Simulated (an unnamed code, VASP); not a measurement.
# Cross-check of Os (Osmium) between VASP and the unnamed code

Aim: how closely do two programs agree when they are given the same cell, functional and k mesh? The cell is taken from a series of runs on this material, whose earlier steps may have relaxed, scaled, displaced or heated it; both programs get it as it stands.

Main program and level: unnamed code; plane waves, with VASP 6.6.1 beside it; PBEsol.

## (1) Set-up

It takes space group P6_3/mmc (No. 194, hexagonal). Conventional cell: a = 2.747 Å, b = 2.747 Å, c = 4.337 Å, α = 90.00°, β = 90.00°, γ = 120.00°. Os has 12 Os at 2.69 to 2.75 Å nearest.

Coordinates:

```cif
data_structure
_symmetry_space_group_name_H-M 'P 1'
_symmetry_Int_Tables_number 1
_cell_length_a 2.7469
_cell_length_b 2.7469
_cell_length_c 4.3369
_cell_angle_alpha 90.000
_cell_angle_beta 90.000
_cell_angle_gamma 120.000
_cell_volume 28.34
loop_
_atom_site_label
_atom_site_type_symbol
_atom_site_fract_x
_atom_site_fract_y
_atom_site_fract_z
_atom_site_occupancy
Os1 Os 0.33333 0.66667 0.25000 1
Os2 Os 0.66667 0.33333 0.75000 1
```

## (2) the unnamed code: zone-centre phonons, PBEsol

The unnamed code runs on its PAW soft_1 files.

Second derivatives magnify differences that forces hide, and they need a tight electronic threshold.

Contents of input.yaml:

```yaml
crystal:
  lattice:
    - [2.746852711, 0.0, 0.0]
    - [-1.3734263555, 2.3788442282, 0.0]
    - [0.0, 0.0, 4.3368610949]
  atoms:
    - { symbol: Os, position: [0.3333333333, 0.6666666667, 0.25] }
    - { symbol: Os, position: [0.6666666667, 0.3333333333, 0.75] }
kpoints:
  mp_grid: { grid: [18, 18, 12] }
hamiltonian:
  xc: pbesol
  pseudopotentials: { kind: paw, paw: { folder: soft_1 }, xc_functional: pbe }
scf:
  occupations: { method: methfessel_paxton, width: 0.2 }
output:
  eigenvalues: true
phonons:
  method: dfpt
```

Started as:

```bash
$ dft run input.yaml --threads 4 --pin off --max-ram 10240MiB --backend cpu --events-out ev --progress --plain --runs-dir out
```

Numbers of over 12 decimals in the logs are rounded to 6 here.

The log of the run:

```text
zone centre: on kpoints.mp_grid the ground state, and the responses unless they are solved on pairs of k-points, stand on 637 of the mesh's 3888 k-points, reduced under 4 symmetry operations, with k and −k counted as one. Each operation leaves every solved displacement unchanged or reverses it
Engine: dft, x86_64-unknown-linux-gnu
Pseudopotentials: kind: paw
Pseudopotential: Os, paw, valence charge 16, recommended cutoff 420 eV (normal), soft_1/Os.paw
Functional definition: PBEsol
  exchange = pbesol_x
  correlation = pbesol_c
Crystal: 2 atoms, lattice volume = 28.339 Å³
Basis set: ecut = 420 eV, 573 PW (Γ), exchange–correlation on 40×40×60 points (8 copies of the dense FFT grid, shifted against one another)
Bands: 20, of which v1, the nominal top of the filled ones, is band 16 counted from 1 (15 counted from 0)
Symmetry: 24 space group operations
k-points: 637 of 3888 (irreducible under 4 space group operations, time reversal used)
Non-local potential: Os, projectors of the file, l = 0: 3, l = 1: 2, l = 2: 2, l = 3: 1
PAW form: soft (Blöchl's): semilocal exchange-correlation on the pseudo side does not see the compensation charge
PAW frozen core: Os, regenerated for the run's functional, and the local potential with it (the file was generated under x = pbe(κ = 0.804, μ = 0.219515), c = pbe(β = 0.066725))
PAW one-centre angular grid: Os, 590 points (default); XC on 64 Gauss nodes
Initial density: superposition of atomic densities (chi_scale 0.1, normalization cell)
Initial wavefunctions: pseudopotential atomic-orbital guess
Functional: x = pbesol(κ = 0.804, μ = 0.123457), c = pbesol(β = 0.046)
SCF iter   1: F=—  HF=-22505.012308 eV  |F-HF|=—  |Δ(HF+E_count)|=         —  Δρ=6.32e-2  dr2=9.84e-1  ethr=3.10e-3  ⟨swp⟩=5.0  Hψ=115486  notcnv=0  defer=51
automatic band count: the SCF goes on with 24 bands, as 20 were too few: they end inside the smearing window of the response
preconditioner: auto → none  [metal: Δε(μ)=0.029 eV  Ē_g=11.945 eV  σ=0.200 eV  W_gap=0.12  n_scr=8 (ndim 8)  ℏωp=27.9 eV  f_vac=0.000  D(μ)=1.28/eV (n_scr^D=8)  sad-step TF]
SCF iter   2: F=—  HF=-22504.761116 eV  |F-HF|=—  |Δ(HF+E_count)|=   2.51e-1  S|Δr|=    0.00e0  Δρ=3.75e-2  dr2=3.36e-1  ethr=3.07e-3  ⟨swp⟩=2.0  Hψ=23134  notcnv=0  defer=725
SCF iter   3: F=—  HF=-22504.642475 eV  |F-HF|=—  |Δ(HF+E_count)|=   1.19e-1  S|Δr|=    0.00e0  Δρ=1.68e-3  dr2=3.44e-4  ethr=1.05e-3  ⟨swp⟩=2.0  Hψ=21791  notcnv=0  defer=725
SCF iter   4: F=—  HF=-22504.642124 eV  |F-HF|=—  |Δ(HF+E_count)|=   3.50e-4  S|Δr|=    0.00e0  Δρ=2.23e-4  dr2=5.56e-6  ethr=1.07e-6  ⟨swp⟩=2.2  Hψ=24737  notcnv=0  defer=949
SCF iter   5: F=—  HF=-22504.642124 eV  |F-HF|=—  |Δ(HF+E_count)|=   2.67e-7  S|Δr|=    0.00e0  Δρ=5.11e-5  dr2=5.64e-7  ethr=1.74e-8  ⟨swp⟩=2.0  Hψ=23878  notcnv=0  defer=949
SCF iter   6: F=—  HF=-22504.642130 eV  |F-HF|=—  |Δ(HF+E_count)|=   5.40e-6  S|Δr|=    0.00e0  Δρ=1.45e-5  dr2=4.81e-8  ethr=1.76e-9  ⟨swp⟩=2.8  Hψ=23103  notcnv=0  defer=1048
SCF iter   7: F=—  HF=-22504.642129 eV  |F-HF|=—  |Δ(HF+E_count)|=   1.90e-8  S|Δr|=    0.00e0  Δρ=2.68e-6  dr2=1.46e-9  ethr=1.50e-10  ⟨swp⟩=2.9  Hψ=22896  notcnv=0  defer=1048
SCF iter   8: F=-22504.642129 eV  HF=-22504.642129 eV  |F-HF|=1.09e-11  |Δ(HF+E_count)|=  4.98e-10  S|Δr|=    0.00e0  Δρ=1.07e-7  dr2=2.23e-12  ethr=1.00e-12  ⟨swp⟩=8.9  Hψ=86119  notcnv=0
SCF 1 converged in 8 iterations: F = -22504.642129 eV  dr2 = 2.23e-12
  greatest PAW one-centre occupation: 1.000 electrons in one spin orbital (limit 2), on the Os atom at site 1 (counted from 0), in its partial waves of l = 0
DFPT response loops at Γ: preconditioner auto → Kerker (q_TF=auto, 2.784 Å⁻¹) (partly filled bands, converged f_vac=0.000); β = 1.00, the filter's whole step (`scf.mixing.beta` (0.50) is not read by the response loops under this deck's `scf.mixing.preconditioner`; to damp them name `kerker` or `kerker_dos`, under which they read `scf.mixing.beta`, and type it under 1.00, their step now; both keys bind the ground state too); Broyden in place of MSR1
SCF converged after 8 iterations
Stability not checked: this state was not tested for a lower state beside it, because cold or Methfessel-Paxton smearing, or corrected tetrahedra, fill the levels in a way that the test cannot read (fill_not_monotonic; see scf.lower_state_search)
Free energy (F): -22504.642129 eV
Harris-Foulkes:  -22504.642129 eV  (|F-HF|=1.09e-11)
Internal energy: -22504.642205 eV  (E = F + TS)
E sigma→0 (E₀):  -22504.642148 eV
Entropy (-TS):   0.000076 eV (0.038 meV/atom)
Fermi energy:    25.438821 eV
--- Per-component energies (eV) ---
  E_band       = -147.049969
  E_kinetic    = 983.006083
  E_local      = -1852.678398  (includes V_loc(G=0)·N_el)
  E_nonlocal   = 397.967602
  E_hartree    = 660.101292
  E_xc         = -465.046979
  E_vxc        = -491.785686  (∫ρ·V_xc dr)
  E_paw        = -17829.440839  (= ΣΔE_a)
  E_vpaw       = -503.763061  (= ΣTr[D̂ρ^β])
  E_aug_tail   = 0.000875  (compensation charges beyond the density's cutoff)
  E_ewald      = -4399.047837
  E_core_change = 0.495995  (= ΣΔE_core)
  E_smearing   = 0.000076  (= −TS)
  E_closure    = -0.000000  (closes the sum)
  Σ components = -22504.642129   (vs F -22504.642129, Δ=0.00e0)
--- Band table (eV; the first three rows and the last of 637) ---
  k-point 0: bands = [... 12 lower, 22.6883, 23.2596, 23.2596, 23.8980, 23.8980, 25.4384, 27.1072, 27.1072, ... 4 higher]
  k-point 1: bands = [... 12 lower, 22.6375, 23.2019, 23.2019, 24.0332, 24.0332, 25.1453, 27.1204, 27.1204, ... 4 higher]
  k-point 2: bands = [... 12 lower, 22.4949, 23.0461, 23.0461, 24.3772, 24.3772, 24.4172, 27.1369, 27.1369, ... 4 higher]
  k-point 636: bands = [... 12 lower, 22.0519, 22.0519, 23.8300, 23.8300, 27.6769, 27.6769, 30.1995, 30.1995, ... 4 higher]
--- Phonons (Γ-DFPT): 2 representative perturbations + reference, on 637 of 3888 k-points (Σ response iterations 4) ---
  k mesh reduced under 4 symmetry operations, with k and −k counted as one. Each operation leaves every solved displacement unchanged or reverses it
  ASR residual: 5.748e-6 → 0.000e0 eV/Å²; symmetrization residual: 3.478e-13 eV/Å²
  ASR residual per site (eV/Å²): 5.75e-6 5.75e-6
  Γ frequencies (cm⁻¹): 0.00 0.00 0.00 161.71 161.71 213.67
  non-analytic LO–TO correction: not included (Born effective charges unavailable; polar crystals: no LO–TO splitting at Γ)
```

Wall time 9 s (4 threads of AMD EPYC 9B45 (Zen 5), shared host); peak memory 1.3 GiB.

Reading the cycles: dr2 is the Hartree energy of the density residual (eV), the measure of convergence; HF is the Harris–Foulkes estimate of the energy, which meets the free energy F at convergence.

## (3) VASP: zone-centre phonons, PBEsol

The same cell, functional, mesh and smearing now go to VASP, with its own data sets.

Lines of VASP's logs that name or quote its potential files are left out.

Contents of INCAR:

```
SYSTEM = Os
PREC = Accurate
ENCUT = 600
EDIFF = 1E-08
NELM = 120
ISMEAR = 1
SIGMA = 0.2
LREAL = .FALSE.
ALGO = Normal
GGA = PS
NBANDS = 14
LASPH = .TRUE.
LORBIT = 11
LWAVE = .FALSE.
LCHARG = .FALSE.
ISIF = 2
IBRION = 8
GGA_COMPAT = .FALSE.
KPAR = 2
```

Contents of POSCAR:

```
Os
1.0
    2.7468527110      0.0000000000      0.0000000000
   -1.3734263555      2.3788442282      0.0000000000
    0.0000000000      0.0000000000      4.3368610949
Os
2
Direct
    0.3333333334      0.6666666668      0.2500000000
    0.6666666668      0.3333333334      0.7500000000
```

Contents of KPOINTS:

```
Automatic mesh
0
Gamma
18 18 12
0 0 0
```

PAW data sets: Os (PBE family, release 64).

Started as:

```bash
$ mpirun -np 2 vasp_std
```

The log of the run:

```text
[banner, memory and clock lines left out]
running    2 mpi-ranks, on    1 nodes
 distrk:  each k-point on    1 cores,    2 groups
 distr:  one band on    1 cores,    1 groups

 POSCAR found type information on POSCAR Os
 POSCAR found :  1 types and       2 ions
|                                                                             |
|               ----> ADVICE to this user running VASP <----                  |
|                                                                             |
|     You enforced a specific xc type in the INCAR file but a different       |
|     [... a line on the potential file left out ...]
|     I HOPE YOU KNOW WHAT YOU ARE DOING!                                     |
|                                                                             |

 LDA part: xc-table for (Slater+PW92), standard interpolation
 POSCAR, INCAR and KPOINTS ok, starting setup
 FFT: planning ... GRIDC
 FFT: planning ... GRID_SOFT
 FFT: planning ... GRID
 WAVECAR not read
 entering main loop
       N       E                     dE             d eps       ncg     rms          rms(c)
DAV:   1     0.115253978411E+03    0.11525E+03   -0.81962E+03  7252   0.123E+03
DAV:   2    -0.194584262510E+02   -0.13471E+03   -0.11895E+03  7396   0.366E+02
DAV:   3    -0.259674278428E+02   -0.65090E+01   -0.61399E+01  9538   0.695E+01
DAV:   4    -0.260489440758E+02   -0.81516E-01   -0.80927E-01  7870   0.809E+00
DAV:   5    -0.260494320785E+02   -0.48800E-03   -0.48797E-03  9414   0.566E-01    0.234E+01
DAV:   6    -0.248229592464E+02    0.12265E+01   -0.11862E+00  8986   0.957E+00    0.103E+01
DAV:   7    -0.244828104199E+02    0.34015E+00   -0.74219E-01  9184   0.748E+00    0.504E-01
DAV:   8    -0.244763799138E+02    0.64305E-02   -0.67874E-03  7354   0.648E-01    0.321E-01
DAV:   9    -0.244733577180E+02    0.30222E-02   -0.15990E-03  8578   0.443E-01    0.561E-02
DAV:  10    -0.244733809172E+02   -0.23199E-04   -0.66487E-05  9112   0.772E-02    0.115E-02
DAV:  11    -0.244733577750E+02    0.23142E-04   -0.52877E-06  8062   0.245E-02    0.141E-03
DAV:  12    -0.244733571928E+02    0.58216E-06   -0.13755E-07  9010   0.392E-03    0.837E-04
DAV:  13    -0.244733570634E+02    0.12944E-06   -0.31643E-09  5672   0.483E-04    0.254E-04
DAV:  14    -0.244733570363E+02    0.27041E-07   -0.37069E-10  4238   0.180E-04    0.159E-04
DAV:  15    -0.244733570104E+02    0.25998E-07   -0.11304E-10  4016   0.103E-04    0.474E-05
DAV:  16    -0.244733570076E+02    0.27719E-08   -0.15850E-11  3932   0.367E-05
   1 F= -.24473357E+02 E0= -.24473402E+02  d E =0.135761E-03
 Linear response reoptimize wavefunctions to high precision
DAV:   1    -0.244733570081E+02   -0.56571E-09   -0.24549E-12  4184   0.215E-05
DAV:   2    -0.244733570081E+02   -0.90949E-12   -0.37925E-13  3872   0.665E-06
 Linear response DOF=           2
 Linear response progress:
  Degree of freedom:   1/  2
       N       E                     dE             d eps       ncg     rms          rms(c)
RMM:   1    -0.192764092978E+00   -0.19276E+00   -0.11127E-01 53740   0.251E+00
RMM:   2    -0.189430901941E+00    0.33332E-02   -0.16050E-03 42346   0.530E-01    0.148E-01
RMM:   3    -0.188197943142E+00    0.12330E-02   -0.51555E-04 49931   0.159E-01    0.838E-02
RMM:   4    -0.187445091036E+00    0.75285E-03   -0.79051E-04 50430   0.187E-01    0.106E-02
RMM:   5    -0.187503995339E+00   -0.58904E-04   -0.18901E-05 51473   0.308E-02    0.506E-03
RMM:   6    -0.187477870215E+00    0.26125E-04   -0.21090E-06 51698   0.971E-03    0.147E-03
RMM:   7    -0.187473907450E+00    0.39628E-05   -0.53338E-08 53010   0.191E-03    0.886E-04
RMM:   8    -0.187470257500E+00    0.36500E-05   -0.71778E-08 51447   0.144E-03    0.974E-05
RMM:   9    -0.187469756328E+00    0.50117E-06    0.51496E-10 53530   0.227E-04    0.258E-05
RMM:  10    -0.187469648231E+00    0.10810E-06   -0.12955E-08 53418   0.286E-05    0.562E-06
RMM:  11    -0.187469606870E+00    0.41361E-07   -0.77327E-09 53132   0.904E-06    0.162E-06
RMM:  12    -0.187469621396E+00   -0.14526E-07   -0.31435E-09 45783   0.536E-06    0.308E-07
RMM:  13    -0.187469623075E+00   -0.16797E-08    0.14001E-10 20976   0.377E-06    0.164E-07
 first order change of Fermi-energy  -0.13299E-04
 force on displaced ion       1 direction 1 :  -9.130   0.001   0.000
 Linear response progress:
  Degree of freedom:   2/  2
       N       E                     dE             d eps       ncg     rms          rms(c)
RMM:   1    -0.245677920923E+00   -0.24568E+00   -0.14021E-01 18862   0.265E+00
RMM:   2    -0.237461930871E+00    0.82160E-02   -0.54375E-03 14256   0.745E-01    0.175E-01
RMM:   3    -0.236879887512E+00    0.58204E-03   -0.82987E-04 17662   0.164E-01    0.990E-02
RMM:   4    -0.236899029348E+00   -0.19142E-04   -0.35802E-04 17635   0.144E-01    0.119E-02
RMM:   5    -0.236955857850E+00   -0.56829E-04    0.35866E-05 18241   0.187E-02    0.526E-03
RMM:   6    -0.236964314772E+00   -0.84569E-05    0.71467E-06 17393   0.383E-03    0.381E-03
RMM:   7    -0.236974065691E+00   -0.97509E-05    0.40014E-06 17775   0.438E-03    0.428E-04
RMM:   8    -0.236971323254E+00    0.27424E-05   -0.61411E-07 18253   0.951E-04    0.154E-04
RMM:   9    -0.236969527996E+00    0.17953E-05   -0.53660E-08 18122   0.315E-04    0.600E-05
RMM:  10    -0.236969444259E+00    0.83738E-07    0.33883E-07 17218   0.165E-04    0.417E-06
RMM:  11    -0.236969489212E+00   -0.44953E-07   -0.36054E-08 18579   0.385E-05    0.297E-06
RMM:  12    -0.236969487279E+00    0.19330E-08   -0.12007E-08 17490   0.138E-05    0.509E-07
 first order change of Fermi-energy   0.11117E-03
 force on displaced ion       1 direction 3 :  -0.000  -0.000 -15.871
 Linear response finished
```

OUTCAR, selected parts (step 3):

```text
ion  position               nearest neighbor table
   1  0.333  0.667  0.250-   2 2.69   2 2.69   2 2.69   2 2.69   2 2.69   2 2.69
   2  0.667  0.333  0.750-   1 2.69   1 2.69   1 2.69   1 2.69   1 2.69   1 2.69

  LATTYP: Found a hexagonal cell.
 ALAT       =     2.7468527110
 C/A-ratio  =     1.5788473396

 Subroutine GETGRP returns: Found 24 space group operations
 (whereof 12 operations were pure point group operations)

The static configuration has the point symmetry D_3d.
 The point group associated with its full space group is D_6h.

 Found    259 irreducible k-points:

   k-points           NKPTS =    259   k-points in BZ     NKDIM =    259   number of bands    NBANDS=     14

   dimension x,y,z NGX =    24 NGY =   24 NGZ =   36
   dimension x,y,z NGXF=    48 NGYF=   48 NGZF=   72

   ENCUT  =  600.0 eV  44.10 Ry    6.64 a.u.   5.49  5.49  8.66*2*pi/ulx,y,z

   NELECT =      16.0000    total number of electrons

 k-points in reciprocal lattice and weights: Automatic mesh
   0.00000000  0.00000000  0.00000000       0.000
   0.05555556  0.00000000  0.00000000       0.002
   0.11111111  0.00000000  0.00000000       0.002
   0.16666667  0.00000000  0.00000000       0.002
   0.22222222 -0.00000000  0.00000000       0.002
   0.27777778  0.00000000  0.00000000       0.002
   0.33333333 -0.00000000  0.00000000       0.002
   0.38888889 -0.00000000  0.00000000       0.002
   0.44444444 -0.00000000  0.00000000       0.002
[...]
0.33333333  0.27777778  0.50000000       0.003
   0.33333333  0.33333333  0.50000000       0.001

 average (electrostatic) potential at core
       1 -43.2931       2 -43.2931

  Total       -1.3780365     -1.3780365     -1.3930548     -0.0000000     -0.0000000      0.0000000
  in kB      -77.9102184    -77.9102184    -78.7593106     -0.0000000     -0.0000000      0.0000000
  external PRESSURE =     -78.1932491 kB  Pullay stress =       0.0000000 kB

  energy-cutoff  :      600.00
  volume of cell :       28.34
      direct lattice vectors                 reciprocal lattice vectors
     2.746852711  0.000000000  0.000000000     0.364053011  0.210186104  0.000000000
    -1.373426355  2.378844228  0.000000000     0.000000000  0.420372208  0.000000000
     0.000000000  0.000000000  4.336861095     0.000000000  0.000000000  0.230581515

 POSITION                                       TOTAL-FORCE (eV/Angst)
 -----------------------------------------------------------------------------------
      0.00000      1.58590      1.08422        -0.000000      0.000000      0.000000
      1.37343      0.79295      3.25265         0.000000     -0.000000      0.000000
 -----------------------------------------------------------------------------------
    total drift:                               -0.000000     -0.000000      0.000000

 Eigenvectors and eigenvalues of the dynamical matrix
 ----------------------------------------------------

   1 f  =    6.386594 THz    40.128153 2PiTHz  213.033843 cm-1    26.412818 meV
             X         Y         Z           dx          dy          dz
      0.000000  1.585896  1.084215    -0.000000    0.000000   -0.707107
      1.373426  0.792948  3.252646     0.000000    0.000000    0.707107

   2 f  =    4.843850 THz    30.434805 2PiTHz  161.573432 cm-1    20.032543 meV
             X         Y         Z           dx          dy          dz
      0.000000  1.585896  1.084215    -0.000000    0.707107    0.000000
      1.373426  0.792948  3.252646     0.000000   -0.707107    0.000000

   3 f  =    4.843850 THz    30.434805 2PiTHz  161.573432 cm-1    20.032543 meV
             X         Y         Z           dx          dy          dz
      0.000000  1.585896  1.084215     0.707107    0.000000   -0.000000
      1.373426  0.792948  3.252646    -0.707107   -0.000000    0.000000

   4 f  =    0.000000 THz     0.000000 2PiTHz    0.000000 cm-1     0.000000 meV
             X         Y         Z           dx          dy          dz
      0.000000  1.585896  1.084215     0.000000   -0.000000    0.707107
      1.373426  0.792948  3.252646    -0.000000    0.000000    0.707107

   5 f/i=    0.000000 THz     0.000000 2PiTHz    0.000001 cm-1     0.000000 meV
             X         Y         Z           dx          dy          dz
      0.000000  1.585896  1.084215     0.584557   -0.397860   -0.000000
      1.373426  0.792948  3.252646     0.584557   -0.397860    0.000000

   6 f/i=    0.000000 THz     0.000000 2PiTHz    0.000002 cm-1     0.000000 meV
             X         Y         Z           dx          dy          dz
      0.000000  1.585896  1.084215     0.397860    0.584557    0.000000
      1.373426  0.792948  3.252646     0.397860    0.584557    0.000000

 ELASTIC MODULI CONTR FROM IONIC RELAXATION (kBar)
 Direction    XX          YY          ZZ          XY          YZ          ZX
 --------------------------------------------------------------------------------
 XX         -27.7506     27.7506      0.0000     -0.0000      0.0000      0.0000
 YY          27.7506    -27.7506     -0.0000      0.0000      0.0000      0.0000
 ZZ           0.0000     -0.0000     -0.0000     -0.0000      0.0000      0.0000
 XY          -0.0000      0.0000     -0.0000    -27.7506      0.0000      0.0000
 YZ           0.0000      0.0000      0.0000      0.0000      0.0000      0.0000
 ZX           0.0000      0.0000      0.0000      0.0000      0.0000      0.0000
 --------------------------------------------------------------------------------
```

## (4) Comparison

Known differences besides the potentials themselves: the data sets hold 32 valence electrons in the unnamed code (on its PAW soft_1 files) and 16 in VASP; the cutoff is 420 eV in the unnamed code and 600 eV in VASP; the unnamed code makes its cores anew for this functional, VASP keeps those of its PBE data sets. Total energies have different zeros and are not compared.

The two programs side by side:

| quantity | unnamed code | VASP | difference |
| --- | --- | --- | --- |
| optical mode 1 to 2 (cm⁻¹) | 161.7 | 161.6 | +0.08 % |
| optical mode 3 (cm⁻¹) | 213.7 | 213.0 | +0.30 % |

Modes are paired by rising frequency, not by their patterns, so a pair may set unlike modes beside each other; they are those without the splitting of longitudinal modes.

## (5) Outcome

- r.m.s. difference of the optical zone-centre modes, each program's sorted by frequency (zone-centre phonons, PBEsol): 0.38 cm⁻¹

The r.m.s. difference of the optical zone-centre modes, each program's sorted by frequency is 0.38 cm⁻¹ (zone-centre phonons, PBEsol). The data sets hold unlike numbers of valence electrons (32 in the unnamed code and 16 in VASP), so part of the differences may come from the potentials. Such differences can come from data sets, numerical settings and the points named under the comparisons, not from the functional's error against experiment.

[Lines on the potential files, build, host, timing and source positions are cut from VASP's logs without a mark.]

[Logs are printed without paths, hosts, clocks, repeated set-up lines and the standing remarks that a program may print on its own settings, such as how far it seeks lower states.]

[Hosts, paths, dates, database ids (printed as entryN), source tags and the programs' standing remarks are cut or masked in the printed files.]

[VASP runs that did not converge can be left out without a line of their own.]
